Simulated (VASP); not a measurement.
# LaPb3 (P4/mmm) in VASP: further runs

The runs below take LaPb3 through electric field gradients, with PBEsol.

Program: VASP 6.6.1. These are calculated values, not measurements. Logs are shortened: lines on timing, memory, paths and dates and some standing lists are left out, and cuts for length are marked.

## (1) The cell of the first run

It takes space group P4/mmm (No. 123, tetragonal). The conventional cell has a = 4.808 Å, b = 4.808 Å, c = 4.906 Å, α = 90.00°, β = 90.00°, γ = 90.00°. Within 4.5 Å of La (site symmetry 4/mmm) lie 12 Pb at 3.40 to 3.43 Å. Pb (site symmetry mmm) has 8 Pb at 3.40 to 3.43 Å and 4 La at 3.43 Å within 4.5 Å. Pb (site symmetry 4/mmm) has 4 La at 3.40 Å and 8 Pb at 3.43 Å within 4.5 Å.

## (2) Electric field gradients, PBEsol (equal xx and yy strain of -2 %)

INCAR

```
SYSTEM = LaPb3
PREC = Accurate ; ENCUT = 400
EDIFF = 1E-8 ; ISMEAR = -1
SIGMA = 0.05 ; LREAL = .FALSE.
LASPH = .TRUE. ; NELM = 200
ALGO = Normal ; ISIF = 2
LWAVE = .FALSE. ; LCHARG = .FALSE.
GGA = PS ; LEFG = .TRUE.
NBANDS = 34 ; GGA_COMPAT = .FALSE.
LMAXMIX = 6
```

KPOINTS

```
regular mesh
0
G
  7 7 7
  0 0 0
```

POSCAR

```
LaPb3
1.0
    4.8078800000      0.0000000000      0.0000000000
    0.0000000000      4.8078800000      0.0000000000
    0.0000000000      0.0000000000      4.9060000000
La Pb
1 3
Direct
    0.0000000000      0.0000000000      0.0000000000
    0.0000000000      0.5000000000      0.5000000000
    0.5000000000      0.0000000000      0.5000000000
    0.5000000000      0.5000000000      0.0000000000
```

Potentials or basis: VASP PAW PBE potentials, release 64 (La, Pb_d).

Launch:

```
cat potpaw_PBE.64/La/POTCAR potpaw_PBE.64/Pb_d/POTCAR > POTCAR
mpirun -np 1 vasp_std > vasp.out
```

OUTCAR:

```text
SYSTEM = LaPb3
   PREC = Accurate
   ENCUT = 400
   EDIFF = 1E-8
   ISMEAR = -1
   LREAL = .FALSE.
   LASPH = .TRUE.
   NELM = 200
   ISIF = 2
   GGA = PS

 ion  position               nearest neighbor table
   1  0.000  0.000  0.000-   4 3.40   4 3.40   4 3.40   4 3.40   3 3.43   2 3.43   3 3.43   2 3.43
                             3 3.43   2 3.43   3 3.43   2 3.43
   2  0.000  0.500  0.500-   3 3.40   3 3.40   3 3.40   3 3.40   4 3.43   1 3.43   1 3.43   1 3.43
                             4 3.43   4 3.43   4 3.43   1 3.43
   3  0.500  0.000  0.500-   2 3.40   2 3.40   2 3.40   2 3.40   4 3.43   1 3.43   4 3.43   4 3.43
                             1 3.43   4 3.43   1 3.43   1 3.43
   4  0.500  0.500  0.000-   1 3.40   1 3.40   1 3.40   1 3.40   3 3.43   2 3.43   3 3.43   3 3.43
                             3 3.43   2 3.43   2 3.43   2 3.43

  LATTYP: Found a simple tetragonal cell.
 ALAT       =     4.8078800000
 C/A-ratio  =     1.0204081633

  Lattice vectors:

 A1 = (   4.8078800000,   0.0000000000,   0.0000000000)
 A2 = (   0.0000000000,   4.8078800000,   0.0000000000)
 A3 = (   0.0000000000,   0.0000000000,   4.9060000000)

Analysis of symmetry for initial positions (statically):
=====================================================================
 Subroutine PRICEL returns:
 Original cell was already a primitive cell.

 Routine SETGRP: Setting up the symmetry group for a
 simple tetragonal supercell.

 Subroutine GETGRP returns: Found 16 space group operations
 (whereof 16 operations were pure point group operations)
 out of a pool of 16 trial point group operations.

The static configuration has the point symmetry D_4h.

Analysis of symmetry for dynamics (positions and initial velocities):
=====================================================================
 Subroutine PRICEL returns:
 Original cell was already a primitive cell.

 Routine SETGRP: Setting up the symmetry group for a
 simple tetragonal supercell.

 Subroutine GETGRP returns: Found 16 space group operations
 (whereof 16 operations were pure point group operations)
 out of a pool of 16 trial point group operations.

The dynamic configuration has the point symmetry D_4h.

 Subroutine INISYM returns: Found 16 space group operations
 (whereof 16 operations are pure point group operations),
 and found     1 'primitive' translations

----------------------------------------------------------------------------------------

                                     Primitive cell

  volume of cell :     113.4057

  direct lattice vectors                    reciprocal lattice vectors
     4.807880000  0.000000000  0.000000000     0.207991880  0.000000000  0.000000000
     0.000000000  4.807880000  0.000000000     0.000000000  0.207991880  0.000000000
     0.000000000  0.000000000  4.906000000     0.000000000  0.000000000  0.203832042

  length of vectors
     4.807880000  4.807880000  4.906000000     0.207991880  0.207991880  0.203832042

  position of ions in fractional coordinates (direct lattice)
     0.000000000  0.000000000  0.000000000
     0.000000000  0.500000000  0.500000000
     0.500000000  0.000000000  0.500000000
     0.500000000  0.500000000  0.000000000

  ion indices of the primitive-cell ions
   primitive index   ion index
                 1           1
                 2           2
                 3           3
                 4           4

----------------------------------------------------------------------------------------

 KPOINTS: regular mesh

Automatic generation of k-mesh.
 Grid dimensions read from file:
 generate k-points for:    7    7    7

 Generating k-lattice:

  Cartesian coordinates                     Fractional coordinates (reciprocal lattice)
[... 39 lines left out ...]
  0.285714  0.000000  0.285714      8.000000
  0.428571  0.000000  0.285714      8.000000
 [... further k-points ...]
   k-points           NKPTS =     40   k-points in BZ     NKDIM =     40   number of bands    NBANDS=     34
   number of dos      NEDOS =    301   number of ions     NIONS =      4
   total plane-waves  NPLWV =  32768
   dimension x,y,z NGX =    32 NGY =   32 NGZ =   32
   dimension x,y,z NGXF=    64 NGYF=   64 NGZF=   64
   ions per type =               1   3
   NGX,Y,Z   is equivalent  to a cutoff of  11.06, 11.06, 10.84 a.u.
   NGXF,Y,Z  is equivalent  to a cutoff of  22.13, 22.13, 21.69 a.u.
 SYSTEM =  LaPb3
   PREC   = accura    normal or accurate (medium, high low for compatibility)
   ISTART =      0    job   : 0-new  1-cont  2-samecut
   ICHARG =      2    charge: 1-file 2-atom 10-const
   ISPIN  =      1    spin polarized calculation?
   LNONCOLLINEAR =      F non collinear calculations
   LSORBIT =      F    spin-orbit coupling
   LASPH  =      T    aspherical Exc in radial PAW
   ENCUT  =  400.0 eV  29.40 Ry    5.42 a.u.   7.84  7.84  8.00*2*pi/ulx,y,z
   NELM   =    200;   NELMIN=  2; NELMDL= -5     # of ELM steps
   EDIFF  = 0.1E-07   stopping-criterion for ELM
   LREAL  =      F    real-space projection
   EDIFFG = 0.1E-06   stopping-criterion for IOM
   NSW    =      0    number of steps for IOM
   IBRION =     -1    ionic relax: 0-MD 1-quasi-New 2-CG
   NFREE  =      0    steps in history (QN), initial steepest desc. (CG)
   ISIF   =      2    stress and relaxation
   ISYM   =      2    0-nonsym 1-usesym 2-fastsym
   POTIM  = 0.5000    time-step for ionic-motion
   TEBEG  =    0.0;   TEEND  =   0.0 temperature during run
   PSTRESS=    0.0 pullay stress
   NELECT =      53.0000    total number of electrons
   NUPDOWN=      -1.0000    fix difference up-down
   EMIN   =  10.00;   EMAX   =-10.00  energy-range for DOS
   EFERMI =   0.00;   METHOD = LEGACY
   ISMEAR =    -1;   SIGMA  =   0.05  broadening in eV -4-tet -1-fermi 0-gaus
   EFERMI_NEDOS =   21; number of points for ismear=-14 and -15
   IALGO  =     38    algorithm
   IMIX   =      4    mixing-type and parameters
     AMIX     =   0.40;   BMIX     =  1.00
     AMIX_MAG =   1.60;   BMIX_MAG =  1.00
  volume/ion in A,a.u.               =      28.35       191.32
  Fermi-wavevector in a.u.,A,eV,Ry     =   1.270443  2.400789 21.960150  1.614025
  Thomas-Fermi vector in A             =   2.403430
   LORBIT       =      0    0 simple, 1 ext, 2 COOP (PROOUT), +10 PAW based schemes
   GGA     = PS    functional components
   LHFCALC =     F    Hartree Fock is set to
   AEXX    =    0.0000 exact exchange contribution
   IVDW    =     0    specifies the selected vdW correction
   LEPSILON=     F    determine dielectric tensor
   LRPA    =     F    only Hartree local field effects (RPA)
 non-spin polarized calculation
  energy-cutoff  :      400.00
  volume of cell :      113.41
 maximum number of plane-waves:      2071
 NGX is ok and might be reduce to    32
   NGX = 15   NGY = 15   NGZ = 17

 number of electron      53.0000023 magnetization

 Free energy of the ion-electron system (eV)
  ---------------------------------------------------
  ext. energy  EPLUGINS =         0.00000000
  ---------------------------------------------------
  free energy    TOTEN  =       -19.29268169 eV

  energy without entropy =      -19.28061959  energy(sigma->0) =      -19.28665064

 E-fermi :   8.6476     XC(G=0): -10.7192

 val. band max:        8.6237863914   @ k =   0.2857   0.1429   0.2857
 cond. band min:       8.6934774043   @ k =   0.4286   0.0000   0.0000
 fundamental gap:      0.0696910129
 Fermi energy:         8.6475986310

 k-point     1 :       0.0000    0.0000    0.0000
  band No.  band energies     occupation
      1     -24.2528      2.00000
      2      -8.4159      2.00000
      3      -8.4007      2.00000
      4      -8.4007      2.00000
      5      -8.3878      2.00000
      6      -8.2330      2.00000
[... 877 lines left out ...]
     33      10.6304      0.00000
     34      10.6327      0.00000

 [... further k-points ...]
[... 5 lines left out ...]
  --------------------------------------------------------------------------------------
  -------------------------------------------------------------------------------------
  Total        1.2658074      1.2658074      0.4662127      0.0000000      0.0000000      0.0000000
  in kB       17.8831261     17.8831261      6.5865790      0.0000000      0.0000000      0.0000000
  external PRESSURE =      14.1176104 kB  Pullay stress =       0.0000000 kB

 VOLUME and BASIS-vectors are now :
 -----------------------------------------------------------------------------
  energy-cutoff  :      400.00
  volume of cell :      113.41
      direct lattice vectors                 reciprocal lattice vectors
     4.807880000  0.000000000  0.000000000     0.207991880  0.000000000  0.000000000
     0.000000000  4.807880000  0.000000000     0.000000000  0.207991880  0.000000000
     0.000000000  0.000000000  4.906000000     0.000000000  0.000000000  0.203832042

 POSITION                                       TOTAL-FORCE (eV/Angst)
 -----------------------------------------------------------------------------------
      0.00000      0.00000      0.00000         0.000000      0.000000      0.000000
      0.00000      2.40394      2.45300         0.000000      0.000000      0.000000
      2.40394      0.00000      2.45300         0.000000      0.000000      0.000000
      2.40394      2.40394      0.00000         0.000000      0.000000      0.000000
 -----------------------------------------------------------------------------------
    total drift:                                0.000000     -0.000000     -0.000000

  FREE ENERGIE OF THE ION-ELECTRON SYSTEM (eV)
  ---------------------------------------------------
  free  energy   TOTEN  =       -19.2926816860 eV

  energy  without entropy=      -19.2806195948  energy(sigma->0) =      -19.28665064

 Electric field gradients (V/A^2)
---------------------------------------------------------------------
 ion       V_xx      V_yy      V_zz      V_xy      V_xz      V_yz
---------------------------------------------------------------------
   1      -4.572    -4.572     9.143     0.000    -0.000     0.000
   2     332.728  -166.899  -165.829     0.000    -0.000     0.000
   3    -166.899   332.728  -165.829    -0.000    -0.000     0.000
   4    -186.271  -186.271   372.542    -0.000    -0.000     0.000
---------------------------------------------------------------------

 Electric field gradients after diagonalization (V/A^2)
 (convention: |V_zz| > |V_xx| > |V_yy|)
----------------------------------------------------------------------
 ion       V_xx      V_yy      V_zz     asymmetry (V_yy - V_xx)/ V_zz
----------------------------------------------------------------------
   1      -4.572    -4.572     9.143       0.000
   2    -166.899  -165.829   332.728       0.003
   3    -166.899  -165.829   332.728       0.003
   4    -186.271  -186.271   372.542       0.000
----------------------------------------------------------------------

           NMR quadrupolar parameters

 Cq : quadrupolar parameter    Cq=e*Q*V_zz/h
 eta: asymmetry parameters     (V_yy - V_xx)/ V_zz
 Q  : nuclear electric quadrupole moment in mb (millibarn)
----------------------------------------------------------------------
 ion       Cq(MHz)       eta       Q (mb)
----------------------------------------------------------------------
   1       0.022       0.000       1.000
   2       0.805       0.003       1.000
   3       0.805       0.003       1.000
   4       0.901       0.000       1.000
----------------------------------------------------------------------
```

It took 2.2 min on 1 thread of Intel Xeon 8481C, shared host; peak memory 0.25 GiB.

Results:

- Free energy: -19.2927 eV
- Pressure: 1.4 GPa
- Band gap on the k mesh: zero (an odd number of electrons rules out a gap without spin polarisation)
- Largest electric field gradient by atom: La +9.1; Pb +332.7, +372.5 (each value once) V/Å²

Electric field gradients, principal values (V/Å²):
```tsv
atom	least	middle	greatest (by size)
1 La	-4.572	-4.572	9.143
2 Pb	-165.829	-166.899	332.728
3 Pb	-165.829	-166.899	332.728
4 Pb	-186.271	-186.271	372.542
```

Caveat: the cell differs from its parent crystal (equal xx and yy strain of -2 %); without QUAD_EFG the Cq values of the log hold for a quadrupole moment of 1 mb, not for the nuclei; the PAW data sets were made with another functional, which shifts forces and pressure a little; spin-orbit coupling is left out, which moves the levels of the heavy elements.

(Continued in part 2 of 2.)

The gap in the log of VASP goes by the Fermi energy; the results here count the filled bands.